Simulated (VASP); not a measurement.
# Hf3Ge (Fm-3m) in VASP: further runs

Runs on Hf3Ge. Level: PBE. Tasks: single point.

Program: VASP 6.6.1. These are calculated values, not measurements. Logs are shortened: lines on timing, memory, paths and dates and some standing lists are left out, and cuts for length are marked.

### Step 1. The cell of the first run

The structure is cubic, space group Fm-3m (No. 225). Conventional cell: a = 6.834 Å, b = 6.834 Å, c = 6.834 Å, α = 90.00°, β = 90.00°, γ = 90.00°. Hf (site symmetry -43m) has 10 Hf at 2.96 to 3.42 Å and 4 Ge at 2.96 Å within 3.9 Å. Hf (site symmetry m-3m) has 8 Hf at 2.96 Å and 6 Ge at 3.42 Å within 3.9 Å. Within 3.9 Å of Ge (site symmetry m-3m) lie 14 Hf at 2.96 to 3.42 Å.

The cell was generated, and may not be a known phase.

### Step 2. Single point, PBE

The input, INCAR:

```
SYSTEM = Hf3Ge
  PREC = Accurate
  ENCUT = 500
  EDIFF = 1E-6
  ISMEAR = 0
  SIGMA = 0.2
  LREAL = .False.
  LASPH = .True.
  NELM = 120
  ALGO = Normal
  ISIF = 2
  LWAVE = .False.
  LCHARG = .False.
  GGA = PE
  NBANDS = 30
  GGA_COMPAT = .False.
```

The input, KPOINTS:

```
regular mesh
0
Gamma
  5 5 5
  0 0 0
```

The input, POSCAR:

```
Hf3Ge
1.0
    0.0000000000      3.4172196478      3.4172196478
    3.4172196478      0.0000000000      3.4172196478
    3.4172196478      3.4172196478      0.0000000000
Hf Ge
3 1
Direct
    0.2500000000      0.2500000000      0.2500000000
    0.0000000000      0.0000000000      0.0000000000
    0.7500000000      0.7500000000      0.7500000000
    0.5000000000      0.5000000000      0.5000000000
```

Potentials or basis: VASP PAW PBE potentials, release 64 (Hf_pv, Ge_d).

Run with:

```sh
$ cat potpaw_PBE.64/Hf_pv/POTCAR potpaw_PBE.64/Ge_d/POTCAR > POTCAR
$ mpirun -np 1 vasp_std > vasp.out
```

OUTCAR:

```text
SYSTEM = Hf3Ge
   PREC = Accurate
   ENCUT = 500
   EDIFF = 1E-6
   ISMEAR = 0
   LREAL = .False.
   LASPH = .True.
   NELM = 120
   ISIF = 2
   GGA = PE

 ion  position               nearest neighbor table
   1  0.250  0.250  0.250-   2 2.96   2 2.96   2 2.96   2 2.96   4 2.96   4 2.96   4 2.96   4 2.96
                             3 3.42   3 3.42   3 3.42   3 3.42   3 3.42   3 3.42
   2  0.000  0.000  0.000-   3 2.96   3 2.96   3 2.96   1 2.96   3 2.96   1 2.96   1 2.96   1 2.96

   3  0.750  0.750  0.750-   4 2.96   4 2.96   4 2.96   2 2.96   4 2.96   2 2.96   2 2.96   2 2.96
                             1 3.42   1 3.42   1 3.42   1 3.42   1 3.42   1 3.42
   4  0.500  0.500  0.500-   1 2.96   1 2.96   1 2.96   1 2.96   3 2.96   3 2.96   3 2.96   3 2.96

  LATTYP: Found a face centered cubic cell.
 ALAT       =     6.8344392956

  Lattice vectors:

 A1 = (   0.0000000000,   3.4172196478,   3.4172196478)
 A2 = (   3.4172196478,   0.0000000000,   3.4172196478)
 A3 = (   3.4172196478,   3.4172196478,   0.0000000000)

Analysis of symmetry for initial positions (statically):
=====================================================================
 Subroutine PRICEL returns:
 Original cell was already a primitive cell.

 Routine SETGRP: Setting up the symmetry group for a
 face centered cubic supercell.

 Subroutine GETGRP returns: Found 48 space group operations
 (whereof 48 operations were pure point group operations)
 out of a pool of 48 trial point group operations.

The static configuration has the point symmetry O_h .

Analysis of symmetry for dynamics (positions and initial velocities):
=====================================================================
 Subroutine PRICEL returns:
 Original cell was already a primitive cell.

 Routine SETGRP: Setting up the symmetry group for a
 face centered cubic supercell.

 Subroutine GETGRP returns: Found 48 space group operations
 (whereof 48 operations were pure point group operations)
 out of a pool of 48 trial point group operations.

The dynamic configuration has the point symmetry O_h .

 Subroutine INISYM returns: Found 48 space group operations
 (whereof 48 operations are pure point group operations),
 and found     1 'primitive' translations

----------------------------------------------------------------------------------------

                                     Primitive cell

  volume of cell :      79.8084

  direct lattice vectors                    reciprocal lattice vectors
     0.000000000  3.417219648  3.417219648    -0.146317782  0.146317782  0.146317782
     3.417219648  0.000000000  3.417219648     0.146317782 -0.146317782  0.146317782
     3.417219648  3.417219648  0.000000000     0.146317782  0.146317782 -0.146317782

  length of vectors
     4.832678372  4.832678372  4.832678372     0.253429833  0.253429833  0.253429833

  position of ions in fractional coordinates (direct lattice)
     0.250000000  0.250000000  0.250000000
     0.000000000  0.000000000  0.000000000
     0.750000000  0.750000000  0.750000000
     0.500000000  0.500000000  0.500000000

  ion indices of the primitive-cell ions
   primitive index   ion index
                 1           1
                 2           2
                 3           3
                 4           4

----------------------------------------------------------------------------------------

 KPOINTS: regular mesh

Automatic generation of k-mesh.
 Grid dimensions read from file:
 generate k-points for:    5    5    5

 Generating k-lattice:

  Cartesian coordinates                     Fractional coordinates (reciprocal lattice)
    -0.029263556  0.029263556  0.029263556     0.200000000  0.000000000  0.000000000
     0.029263556 -0.029263556  0.029263556     0.000000000  0.200000000  0.000000000
     0.029263556  0.029263556 -0.029263556     0.000000000  0.000000000  0.200000000

  Length of vectors
     0.050685967  0.050685967  0.050685967

  Shift w.r.t. Gamma in fractional coordinates (k-lattice)
     0.000000000  0.000000000  0.000000000

 Subroutine IBZKPT returns following result:
 ===========================================

 Found     10 irreducible k-points:

 Following reciprocal coordinates:
            Coordinates               Weight
  0.000000  0.000000  0.000000      1.000000
  0.200000  0.000000  0.000000      8.000000
  0.400000  0.000000  0.000000      8.000000
  0.200000  0.200000  0.000000      6.000000
  0.400000  0.200000  0.000000     24.000000
 -0.400000  0.200000  0.000000     24.000000
 -0.200000  0.200000  0.000000     12.000000
  0.400000  0.400000  0.000000      6.000000
 -0.400000  0.400000  0.000000     12.000000
 -0.400000  0.400000  0.200000     24.000000
   k-points           NKPTS =     10   k-points in BZ     NKDIM =     10   number of bands    NBANDS=     30
   number of dos      NEDOS =    301   number of ions     NIONS =      4
   total plane-waves  NPLWV =  46656
   dimension x,y,z NGX =    36 NGY =   36 NGZ =   36
   dimension x,y,z NGXF=    72 NGYF=   72 NGZF=   72
   ions per type =               3   1
   NGX,Y,Z   is equivalent  to a cutoff of  12.38, 12.38, 12.38 a.u.
   NGXF,Y,Z  is equivalent  to a cutoff of  24.77, 24.77, 24.77 a.u.
 SYSTEM =  Hf3Ge
   PREC   = accura    normal or accurate (medium, high low for compatibility)
   ISTART =      0    job   : 0-new  1-cont  2-samecut
   ICHARG =      2    charge: 1-file 2-atom 10-const
   ISPIN  =      1    spin polarized calculation?
   LNONCOLLINEAR =      F non collinear calculations
   LSORBIT =      F    spin-orbit coupling
   LASPH  =      T    aspherical Exc in radial PAW
   ENCUT  =  500.0 eV  36.75 Ry    6.06 a.u.   8.81  8.81  8.81*2*pi/ulx,y,z
   NELM   =    120;   NELMIN=  2; NELMDL= -5     # of ELM steps
   EDIFF  = 0.1E-05   stopping-criterion for ELM
   LREAL  =      F    real-space projection
   EDIFFG = 0.1E-04   stopping-criterion for IOM
   NSW    =      0    number of steps for IOM
   IBRION =     -1    ionic relax: 0-MD 1-quasi-New 2-CG
   NFREE  =      0    steps in history (QN), initial steepest desc. (CG)
   ISIF   =      2    stress and relaxation
   ISYM   =      2    0-nonsym 1-usesym 2-fastsym
   POTIM  = 0.5000    time-step for ionic-motion
   TEBEG  =    0.0;   TEEND  =   0.0 temperature during run
   PSTRESS=    0.0 pullay stress
   NELECT =      44.0000    total number of electrons
   NUPDOWN=      -1.0000    fix difference up-down
   EMIN   =  10.00;   EMAX   =-10.00  energy-range for DOS
   EFERMI =   0.00;   METHOD = LEGACY
   ISMEAR =     0;   SIGMA  =   0.20  broadening in eV -4-tet -1-fermi 0-gaus
   EFERMI_NEDOS =   21; number of points for ismear=-14 and -15
   IALGO  =     38    algorithm
   IMIX   =      4    mixing-type and parameters
     AMIX     =   0.40;   BMIX     =  1.00
     AMIX_MAG =   1.60;   BMIX_MAG =  1.00
  volume/ion in A,a.u.               =      19.95       134.64
  Fermi-wavevector in a.u.,A,eV,Ry     =   1.342382  2.536734 24.517560  1.801990
  Thomas-Fermi vector in A             =   2.470540
   LORBIT       =      0    0 simple, 1 ext, 2 COOP (PROOUT), +10 PAW based schemes
   GGA     = PE    functional components
   LHFCALC =     F    Hartree Fock is set to
   AEXX    =    0.0000 exact exchange contribution
   IVDW    =     0    specifies the selected vdW correction
   LEPSILON=     F    determine dielectric tensor
   LRPA    =     F    only Hartree local field effects (RPA)
 non-spin polarized calculation
 Gauss-broadening in eV      SIGMA  =   0.20
  energy-cutoff  :      500.00
  volume of cell :       79.81
 maximum number of plane-waves:      2085
   NGX = 17   NGY = 17   NGZ = 17

 number of electron      44.0000005 magnetization

 Free energy of the ion-electron system (eV)
  ---------------------------------------------------
  ext. energy  EPLUGINS =         0.00000000
  ---------------------------------------------------
  free energy    TOTEN  =       -34.32806779 eV

  energy without entropy =      -34.21737490  energy(sigma->0) =      -34.27272134

 E-fermi :   5.8619     XC(G=0): -11.6336

 val. band max:        5.8618543983   @ k =   0.2000   0.2000   0.0000
 cond. band min:       5.8854429615   @ k =  -0.2000   0.2000   0.0000
 fundamental gap:      0.0235885633
 Fermi energy:         5.8618901468

 k-point     1 :       0.0000    0.0000    0.0000
  band No.  band energies     occupation
      1     -24.7405      2.00000
      2     -24.7405      2.00000
      3     -24.7405      2.00000
      4     -24.7006      2.00000
      5     -24.7006      2.00000
      6     -24.7006      2.00000
[... 22 lines left out ...]
     29      10.3750      0.00000
     30      10.3750      0.00000

 k-point     2 :       0.2000    0.0000    0.0000
  band No.  band energies     occupation
      1     -24.8086      2.00000
      2     -24.7789      2.00000
      3     -24.7789      2.00000
      4     -24.6747      2.00000
      5     -24.6747      2.00000
      6     -24.6170      2.00000
[... 22 lines left out ...]
     29      10.3464      0.00000
     30      10.6188      0.00000

 k-point     3 :       0.4000    0.0000    0.0000
  band No.  band energies     occupation
      1     -24.8156      2.00000
      2     -24.8156      2.00000
      3     -24.7915      2.00000
      4     -24.6581      2.00000
      5     -24.6581      2.00000
      6     -24.6375      2.00000
[... 22 lines left out ...]
     29       9.5288      0.00000
     30      10.5180      0.00000

 k-point     4 :       0.2000    0.2000    0.0000
  band No.  band energies     occupation
      1     -24.8488      2.00000
      2     -24.8488      2.00000
      3     -24.7281      2.00000
      4     -24.6679      2.00000
      5     -24.6164      2.00000
      6     -24.6164      2.00000
[... 154 lines left out ...]
     29      10.3145      0.00000
     30      10.3452      0.00000

 k-point     9 :      -0.4000    0.4000    0.0000
  band No.  band energies     occupation
      1     -24.9315      2.00000
      2     -24.9305      2.00000
      3     -24.7748      2.00000
      4     -24.6272      2.00000
      5     -24.5683      2.00000
      6     -24.5322      2.00000
[... 22 lines left out ...]
     29       9.7420      0.00000
     30      10.5973      0.00000

 k-point    10 :      -0.4000    0.4000    0.2000
  band No.  band energies     occupation
      1     -24.9474      2.00000
      2     -24.8314      2.00000
      3     -24.7894      2.00000
      4     -24.7009      2.00000
      5     -24.5618      2.00000
      6     -24.5467      2.00000
[... 22 lines left out ...]
     29       9.4529      0.00000
     30       9.7714      0.00000

------------------------ aborting loop because EDIFF is reached ----------------------------------------

  FORCE on cell =-STRESS in cart. coord.  units (eV):
  Direction    XX          YY          ZZ          XY          YZ          ZX
  --------------------------------------------------------------------------------------
  -------------------------------------------------------------------------------------
  Total       -0.1962009     -0.1962009     -0.1962009      0.0000000      0.0000000     -0.0000000
  in kB       -3.9387901     -3.9387901     -3.9387901      0.0000000      0.0000000     -0.0000000
  external PRESSURE =      -3.9387901 kB  Pullay stress =       0.0000000 kB

 VOLUME and BASIS-vectors are now :
 -----------------------------------------------------------------------------
  energy-cutoff  :      500.00
  volume of cell :       79.81
      direct lattice vectors                 reciprocal lattice vectors
     0.000000000  3.417219648  3.417219648    -0.146317782  0.146317782  0.146317782
     3.417219648  0.000000000  3.417219648     0.146317782 -0.146317782  0.146317782
     3.417219648  3.417219648  0.000000000     0.146317782  0.146317782 -0.146317782

 POSITION                                       TOTAL-FORCE (eV/Angst)
 -----------------------------------------------------------------------------------
      1.70861      1.70861      1.70861        -0.000000     -0.000000      0.000000
      0.00000      0.00000      0.00000        -0.000000      0.000000     -0.000000
      5.12583      5.12583      5.12583         0.000000      0.000000      0.000000
      3.41722      3.41722      3.41722        -0.000000      0.000000     -0.000000
 -----------------------------------------------------------------------------------
    total drift:                                0.000000      0.000000      0.000000

  FREE ENERGIE OF THE ION-ELECTRON SYSTEM (eV)
  ---------------------------------------------------
  free  energy   TOTEN  =       -34.3280677890 eV

  energy  without entropy=      -34.2173748958  energy(sigma->0) =      -34.27272134
```

Wall time 42 s (1 thread of Intel Xeon 8481C, shared host); peak memory 0.21 GiB.

What came out:

```
Free energy            : -34.3281 eV
Pressure               : -0.4 GPa
Band gap on the k mesh : zero (bands 22 and 23 overlap by 0.44 eV)
```

Levels at points of the mesh, in eV from the Fermi level:
```tsv
k point	band 20	band 21	band 22	band 23	band 24	band 25
(0.00, 0.00, 0.00)	-2.38	-1.43	0.03	0.03	0.03	3.45
```

Caveat: spin-orbit coupling is left out, which moves the levels of the heavy elements.

### Step 3. Single point, PBE

The input, INCAR:

```
SYSTEM = Hf3Ge
PREC = Accurate
ENCUT = 500
EDIFF = 1E-6
ISMEAR = 0
SIGMA = 0.2
LREAL = .FALSE.
LASPH = .TRUE.
NELM = 120
ALGO = Normal
ISIF = 2
LWAVE = .FALSE.
LCHARG = .TRUE.
GGA = PE
LELF = .TRUE.
LVHAR = .TRUE.
NBANDS = 30
GGA_COMPAT = .FALSE.
```

The input, KPOINTS:

```
regular mesh
0
G
  5 5 5
  0 0 0
```

The input, POSCAR:

```
Hf3Ge
1.0
    0.0000000000      3.4166561602      3.4166561602
    3.4166561602      0.0000000000      3.4166561602
    3.4166561602      3.4166561602      0.0000000000
Hf Ge
3 1
Direct
    0.2500000000      0.2500000000      0.2500000000
    0.7500000000      0.7500000000      0.7500000000
    0.5000000000      0.5000000000      0.5000000000
    0.0000000000      0.0000000000      0.0000000000
```

Potentials or basis: VASP PAW PBE potentials, release 64 (Hf_pv, Ge_d).

Run with:

```sh
$ cat potpaw_PBE.64/Hf_pv/POTCAR potpaw_PBE.64/Ge_d/POTCAR > POTCAR
$ mpirun -np 1 vasp_std > vasp.out
```

It used 28 s of CPU time on 1 thread of Intel Xeon 8481C, with other jobs on the host.

The run converged. Its results:

| Item | Value |
| --- | --- |
| Free energy | -34.3282 eV |
| Pressure | -0.4 GPa |
| Band gap on the k mesh | zero (bands 22 and 23 overlap by 0.44 eV) |

Levels at points of the mesh, in eV from the Fermi level:
```tsv
k point	band 19	band 20	band 21	band 22	band 23	band 24	band 25	band 26
(0.00, 0.00, 0.00)	-2.38	-2.38	-1.43	0.03	0.03	0.03	3.45	3.45
```

Caveat: spin-orbit coupling is left out, which moves the levels of the heavy elements.

The gap in the log of VASP goes by the Fermi energy; the results here count the filled bands.